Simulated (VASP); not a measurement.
## What goes wrong when the modes of SnS2 are computed with a bad input

Some phonon runs on SnS2 get a fault in the input on purpose. Which of them show, and how? The starting structure is a cell with measured lattice constants from the literature and the atomic positions of a computed structure of the Materials Project.

Calculated with VASP 6.6.1; Kohn-Sham DFT with plane waves and PAW; LDA.

### 1. Set-up

The structure is trigonal, space group P-3m1 (No. 164). The conventional cell has a = 3.646 Å, b = 3.646 Å, c = 5.893 Å, α = 90.00°, β = 90.00°, γ = 120.00°. Nearest to Sn lie 6 S at 2.52 Å. Nearest to S lie 3 Sn at 2.52 Å. Farther neighbours and most contacts between anions are not listed.

Coordinates:

```cif
data_structure
_symmetry_space_group_name_H-M 'P-3m1'
_symmetry_Int_Tables_number 164
_cell_length_a 3.6456
_cell_length_b 3.6456
_cell_length_c 5.8934
_cell_angle_alpha 90.000
_cell_angle_beta 90.000
_cell_angle_gamma 120.000
_cell_volume 67.83
loop_
_atom_site_label
_atom_site_type_symbol
_atom_site_symmetry_multiplicity
_atom_site_Wyckoff_symbol
_atom_site_fract_x
_atom_site_fract_y
_atom_site_fract_z
_atom_site_occupancy
Sn1 Sn 1 a 0.00000 0.00000 0.00000 1
S1 S 2 d 0.66667 0.33333 0.76535 1
```

### 2. Reference modes

The cell comes from a relaxation at this level, not shown (65.06 Å³).

INCAR

```
SYSTEM = SnS2
PREC = Accurate
ENCUT = 450
EDIFF = 1E-08
NELM = 100
ISMEAR = 0
SIGMA = 0.03
LREAL = .FALSE.
ALGO = Normal
GGA = CA
NBANDS = 19
LORBIT = 11
LWAVE = .FALSE.
LCHARG = .FALSE.
KPAR = 4
IBRION = 8
LEPSILON = .TRUE.
LPEAD = .TRUE.
ISIF = 2
```

POSCAR

```
SnS2
1.0
    3.6315740732      0.0000000000      0.0000000000
   -1.8157870366      3.1450354031      0.0000000000
    0.0000000000      0.0000000000      5.6964194191
Sn S
1 2
Direct
    0.0000000000      0.0000000000      0.0000000000
    0.6666666667      0.3333333333      0.7424666717
    0.3333333333      0.6666666667      0.2575333283
```

KPOINTS

```
Automatic mesh
0
Gamma
10 10 6
0 0 0
```

The projector-augmented-wave data sets are Sn_d and S (LDA family, release 64).

Launch:

```console
> mpirun -np 4 vasp_std
```

The program printed:

```text
[banner, memory and clock lines left out]
running    4 mpi-ranks, on    1 nodes
 distrk:  each k-point on    1 cores,    4 groups
 distr:  one band on    1 cores,    1 groups

 POSCAR found type information on POSCAR SnS
 POSCAR found :  2 types and       3 ions
 LDA part: xc-table for (Slater(with rela. corr.)+CA(PZ))
 , standard interpolation
 POSCAR, INCAR and KPOINTS ok, starting setup
 FFT: planning ... GRIDC
 FFT: planning ... GRID_SOFT
 FFT: planning ... GRID
 WAVECAR not read
 entering main loop
       N       E                     dE             d eps       ncg     rms          rms(c)
DAV:   1     0.198464955712E+03    0.19846E+03   -0.11619E+04  2825   0.149E+03
DAV:   2     0.705486243167E+01   -0.19141E+03   -0.18480E+03  2956   0.392E+02
DAV:   3    -0.148307555349E+02   -0.21886E+02   -0.21428E+02  3447   0.117E+02
DAV:   4    -0.155713431525E+02   -0.74059E+00   -0.73924E+00  3324   0.225E+01
DAV:   5    -0.155921846101E+02   -0.20841E-01   -0.20839E-01  3947   0.387E+00    0.892E+00
DAV:   6    -0.151225397372E+02    0.46964E+00   -0.92680E-01  4171   0.108E+01    0.625E+00
DAV:   7    -0.150778611901E+02    0.44679E-01   -0.26284E-01  3440   0.328E+00    0.180E+00
DAV:   8    -0.150730863886E+02    0.47748E-02   -0.25917E-02  3711   0.157E+00    0.611E-01
DAV:   9    -0.150726744528E+02    0.41194E-03   -0.20366E-03  3126   0.344E-01    0.154E-01
DAV:  10    -0.150726708721E+02    0.35807E-05   -0.33512E-04  3591   0.124E-01    0.689E-02
DAV:  11    -0.150726715276E+02   -0.65553E-06   -0.23762E-05  3045   0.314E-02    0.130E-02
DAV:  12    -0.150726711660E+02    0.36167E-06   -0.20682E-06  3562   0.994E-03    0.975E-03
DAV:  13    -0.150726712893E+02   -0.12335E-06   -0.52421E-07  3568   0.705E-03    0.213E-03
DAV:  14    -0.150726712830E+02    0.63337E-08   -0.58538E-08  3069   0.154E-03
   1 F= -.15072671E+02 E0= -.15072671E+02  d E =-.292462E-24
 Linear response reoptimize wavefunctions to high precision
DAV:   1    -0.150726712828E+02    0.22328E-09   -0.55441E-09  3081   0.601E-04
DAV:   2    -0.150726712828E+02   -0.11369E-10   -0.27736E-10  1746   0.129E-04
 Linear response to external field (no local field effect), progress :
  Direction:   1
       N       E                     dE             d eps       ncg     rms          rms(c)
RMM:   1    -0.635404757881E+00   -0.63540E+00    0.14762E+00  2507   0.102E+01
RMM:   2    -0.162251367221E+01   -0.98711E+00   -0.19663E-01  3180   0.239E+00
RMM:   3    -0.163212525162E+01   -0.96116E-02   -0.13926E-02  3248   0.542E-01
RMM:   4    -0.163229701575E+01   -0.17176E-03   -0.84836E-04  3291   0.149E-01
RMM:   5    -0.163231563631E+01   -0.18621E-04   -0.83424E-05  3446   0.397E-02
RMM:   6    -0.163231671905E+01   -0.10827E-05   -0.54128E-06  3355   0.109E-02
RMM:   7    -0.163231678884E+01   -0.69788E-07   -0.57996E-07  3478   0.344E-03
RMM:   8    -0.163231679615E+01   -0.73107E-08    0.41223E-08  3163   0.923E-04
 change of polarisation eV/A/(eV/A) component  1 :     3.265    -0.869    -0.136
 dielectric tensor                  component  1 :    10.080    -2.416    -0.379
 Linear response to external field (no local field effect), progress :
  Direction:   2
       N       E                     dE             d eps       ncg     rms          rms(c)
RMM:   1    -0.665870548504E+00   -0.66587E+00    0.11300E+00  2525   0.100E+01
RMM:   2    -0.159624640246E+01   -0.93038E+00   -0.16817E-01  3208   0.233E+00
RMM:   3    -0.160855046304E+01   -0.12304E-01   -0.14790E-02  3270   0.531E-01
RMM:   4    -0.160870025244E+01   -0.14979E-03   -0.80050E-04  3287   0.142E-01
RMM:   5    -0.160871718909E+01   -0.16937E-04   -0.84924E-05  3473   0.372E-02
RMM:   6    -0.160871803030E+01   -0.84121E-06   -0.40257E-06  3362   0.959E-03
RMM:   7    -0.160871810588E+01   -0.75578E-07   -0.49454E-07  3479   0.312E-03
RMM:   8    -0.160871811066E+01   -0.47889E-08   -0.30648E-07  3152   0.881E-04
RMM:   9    -0.160871810796E+01    0.27000E-08   -0.52247E-07  2379   0.256E-04
RMM:  10    -0.160871811133E+01   -0.33705E-08   -0.63585E-07  1130   0.135E-04
RMM:  11    -0.160871811182E+01   -0.48492E-09   -0.85424E-08   623   0.112E-04
 change of polarisation eV/A/(eV/A) component  2 :    -0.869     3.217    -0.361
 dielectric tensor                  component  2 :    -2.416     9.949    -1.003
 Linear response to external field (no local field effect), progress :
  Direction:   3
       N       E                     dE             d eps       ncg     rms          rms(c)
RMM:   1    -0.692233502425E+00   -0.69223E+00    0.31764E-01  2514   0.951E+00
RMM:   2    -0.160927462596E+01   -0.91704E+00   -0.20998E-01  3232   0.232E+00
RMM:   3    -0.161849075679E+01   -0.92161E-02   -0.92427E-03  3233   0.491E-01
RMM:   4    -0.161867751713E+01   -0.18676E-03   -0.57869E-04  3249   0.131E-01
RMM:   5    -0.161869206310E+01   -0.14546E-04   -0.57220E-05  3410   0.356E-02
RMM:   6    -0.161869294560E+01   -0.88250E-06   -0.51347E-06  3335   0.986E-03
RMM:   7    -0.161869303579E+01   -0.90185E-07   -0.19007E-06  3386   0.313E-03
RMM:   8    -0.161869303992E+01   -0.41316E-08    0.11174E-06  3036   0.899E-04
RMM:   9    -0.161869303714E+01    0.27725E-08   -0.52965E-07  2214   0.255E-04
RMM:  10    -0.161869304137E+01   -0.42246E-08   -0.11716E-07  1081   0.121E-04
RMM:  11    -0.161869304177E+01   -0.40201E-09   -0.77621E-08   623   0.944E-05
[...]
RMM:   4    -0.215145074177E+00    0.28695E-03   -0.85867E-05 13183   0.748E-02    0.173E-02
RMM:   5    -0.215092287734E+00    0.52786E-04   -0.10133E-05 13437   0.237E-02    0.622E-03
RMM:   6    -0.215099854618E+00   -0.75669E-05   -0.10091E-06 13910   0.834E-03    0.206E-03
RMM:   7    -0.215104550180E+00   -0.46956E-05   -0.37273E-07 13990   0.301E-03    0.936E-04
RMM:   8    -0.215107196942E+00   -0.26468E-05   -0.22936E-07 14053   0.127E-03    0.627E-05
RMM:   9    -0.215106486646E+00    0.71030E-06   -0.12519E-07 14075   0.525E-04    0.551E-05
RMM:  10    -0.215106416719E+00    0.69927E-07   -0.29735E-08 14300   0.259E-04    0.137E-05
RMM:  11    -0.215106349170E+00    0.67550E-07   -0.53439E-09 14419   0.133E-04    0.414E-06
RMM:  12    -0.215106331454E+00    0.17716E-07    0.43293E-09 14390   0.758E-05    0.431E-06
RMM:  13    -0.215106362307E+00   -0.30854E-07    0.26974E-09 13102   0.500E-05    0.961E-06
RMM:  14    -0.215106348521E+00    0.13786E-07    0.55533E-09 12847   0.359E-05    0.545E-06
RMM:  15    -0.215106334777E+00    0.13744E-07    0.16124E-09 12123   0.281E-05    0.385E-06
RMM:  16    -0.215106341793E+00   -0.70160E-08    0.55085E-10  8931   0.235E-05    0.410E-06
 first order change of Fermi-energy  -0.13740E-03
 force on displaced ion       1 direction 1 :  -6.491   0.000   0.000
 Born effective charge ion    1 direction 1 :   4.917   0.000   0.000
 Linear response progress:
  Degree of freedom:   2/  4
       N       E                     dE             d eps       ncg     rms          rms(c)
RMM:   1    -0.226272318924E+00   -0.22627E+00    0.11398E+00  3369   0.152E+01
RMM:   2    -0.230516358373E+00   -0.42440E-02   -0.15922E-02  4957   0.968E-01    0.213E-01
RMM:   3    -0.229503276985E+00    0.10131E-02   -0.92327E-04  5278   0.279E-01    0.121E-01
RMM:   4    -0.228827853673E+00    0.67542E-03   -0.28770E-04  5444   0.113E-01    0.396E-02
RMM:   5    -0.228573010364E+00    0.25484E-03   -0.64297E-05  5525   0.528E-02    0.131E-02
RMM:   6    -0.228556081245E+00    0.16929E-04   -0.85310E-06  5659   0.179E-02    0.616E-03
RMM:   7    -0.228597274950E+00   -0.41194E-04   -0.17114E-06  5520   0.795E-03    0.103E-03
RMM:   8    -0.228592475786E+00    0.47992E-05   -0.23129E-07  5474   0.271E-03    0.735E-04
RMM:   9    -0.228597454837E+00   -0.49791E-05   -0.36760E-07  5850   0.901E-04    0.135E-04
RMM:  10    -0.228596501213E+00    0.95362E-06    0.12493E-07  5863   0.363E-04    0.839E-05
RMM:  11    -0.228597078184E+00   -0.57697E-06    0.11843E-07  5957   0.166E-04    0.160E-05
RMM:  12    -0.228597049672E+00    0.28511E-07   -0.19721E-08  5969   0.769E-05    0.240E-05
RMM:  13    -0.228597145160E+00   -0.95488E-07    0.38952E-08  5919   0.458E-05    0.316E-06
RMM:  14    -0.228597156999E+00   -0.11839E-07   -0.84295E-11  5903   0.324E-05    0.295E-06
RMM:  15    -0.228597177188E+00   -0.20189E-07   -0.10317E-08  5405   0.276E-05    0.636E-07
RMM:  16    -0.228597169807E+00    0.73813E-08   -0.59193E-09  4163   0.253E-05    0.346E-07
 first order change of Fermi-energy   0.75878E-04
 force on displaced ion       1 direction 3 :  -0.000   0.000 -17.419
 Born effective charge ion    1 direction 3 :   0.000  -0.000   2.122
 Linear response progress:
  Degree of freedom:   3/  4
       N       E                     dE             d eps       ncg     rms          rms(c)
RMM:   1    -0.101357923024E+00   -0.10136E+00    0.15839E-02 26566   0.190E+00
RMM:   2    -0.100785038820E+00    0.57288E-03   -0.21992E-03 20261   0.367E-01    0.126E-01
RMM:   3    -0.101184107311E+00   -0.39907E-03   -0.43450E-04 22330   0.118E-01    0.550E-02
RMM:   4    -0.101528518086E+00   -0.34441E-03   -0.88649E-05 22307   0.576E-02    0.129E-02
RMM:   5    -0.101547414899E+00   -0.18897E-04   -0.69484E-06 23190   0.165E-02    0.676E-03
RMM:   6    -0.101531152907E+00    0.16262E-04   -0.43155E-07 23310   0.450E-03    0.336E-03
RMM:   7    -0.101538367850E+00   -0.72149E-05    0.25365E-08 23503   0.164E-03    0.702E-04
RMM:   8    -0.101537727600E+00    0.64025E-06    0.23148E-06 25172   0.565E-04    0.215E-04
RMM:   9    -0.101537051871E+00    0.67573E-06    0.79709E-07 23809   0.192E-04    0.771E-05
RMM:  10    -0.101537260434E+00   -0.20856E-06    0.79551E-08 24415   0.845E-05    0.517E-06
RMM:  11    -0.101537268292E+00   -0.78582E-08    0.29888E-07 25036   0.437E-05    0.333E-06
RMM:  12    -0.101537248706E+00    0.19587E-07    0.60453E-08 23213   0.290E-05    0.810E-07
RMM:  13    -0.101537252482E+00   -0.37763E-08   -0.16216E-08 19187   0.255E-05    0.356E-07
 first order change of Fermi-energy   0.11364E-04
 force on displaced ion       2 direction 1 :  -4.285   0.000   0.000
 Born effective charge ion    2 direction 1 :  -2.459  -0.001  -0.000
 Linear response progress:
  Degree of freedom:   4/  4
       N       E                     dE             d eps       ncg     rms          rms(c)
RMM:   1    -0.123786512785E+00   -0.12379E+00    0.70915E-03  6198   0.202E+00
RMM:   2    -0.120774425322E+00    0.30121E-02   -0.29325E-03  4989   0.333E-01    0.177E-01
RMM:   3    -0.120699585757E+00    0.74840E-04   -0.38782E-04  5296   0.109E-01    0.747E-02
RMM:   4    -0.120756270035E+00   -0.56684E-04   -0.73298E-05  5391   0.520E-02    0.316E-02
RMM:   5    -0.120805736913E+00   -0.49467E-04   -0.19989E-05  5335   0.256E-02    0.937E-03
RMM:   6    -0.120802280997E+00    0.34559E-05   -0.16439E-06  5399   0.739E-03    0.245E-03
RMM:   7    -0.120803884482E+00   -0.16035E-05   -0.79610E-08  5379   0.204E-03    0.986E-04
RMM:   8    -0.120806810733E+00   -0.29263E-05    0.78514E-08  5421   0.766E-04    0.183E-04
RMM:   9    -0.120806616956E+00    0.19378E-06    0.15343E-06  5555   0.307E-04    0.950E-05
RMM:  10    -0.120806427239E+00    0.18972E-06   -0.14645E-07  5753   0.124E-04    0.127E-05
RMM:  11    -0.120806441251E+00   -0.14012E-07   -0.36517E-07  5784   0.529E-05    0.570E-06
RMM:  12    -0.120806438765E+00    0.24868E-08   -0.12408E-07  5707   0.346E-05    0.282E-06
RMM:  13    -0.120806451690E+00   -0.12925E-07   -0.14028E-07  5323   0.293E-05    0.121E-06
RMM:  14    -0.120806446041E+00    0.56490E-08   -0.12437E-07  3910   0.277E-05    0.332E-07
RMM:  15    -0.120806450301E+00   -0.42603E-08   -0.12313E-07  3208   0.268E-05    0.933E-08
 first order change of Fermi-energy   0.76094E+00
 force on displaced ion       2 direction 3 :   0.000   0.000  -9.955
 Born effective charge ion    2 direction 3 :   0.000   0.000  -1.064
 Born effective charges drift removed
 Linear response finished
```

Elapsed: 16 min, on 4 MPI ranks of AMD EPYC 7R43, shared host; peak memory 2.9 GiB; 61 min of CPU time.

Lines that name or quote the potential files are left out of all logs, and their timing lines are given in words.

[end of part 1 of 3]

[Lines on the potential files, build, host, timing and source positions are cut from VASP's logs without a mark.]

[Logs are printed without paths, hosts, clocks, repeated set-up lines and the standing remarks that a program may print on its own settings, such as how far it seeks lower states.]

[Hosts, paths, dates, database ids (printed as entryN), source tags and the programs' standing remarks are cut or masked in the printed files.]
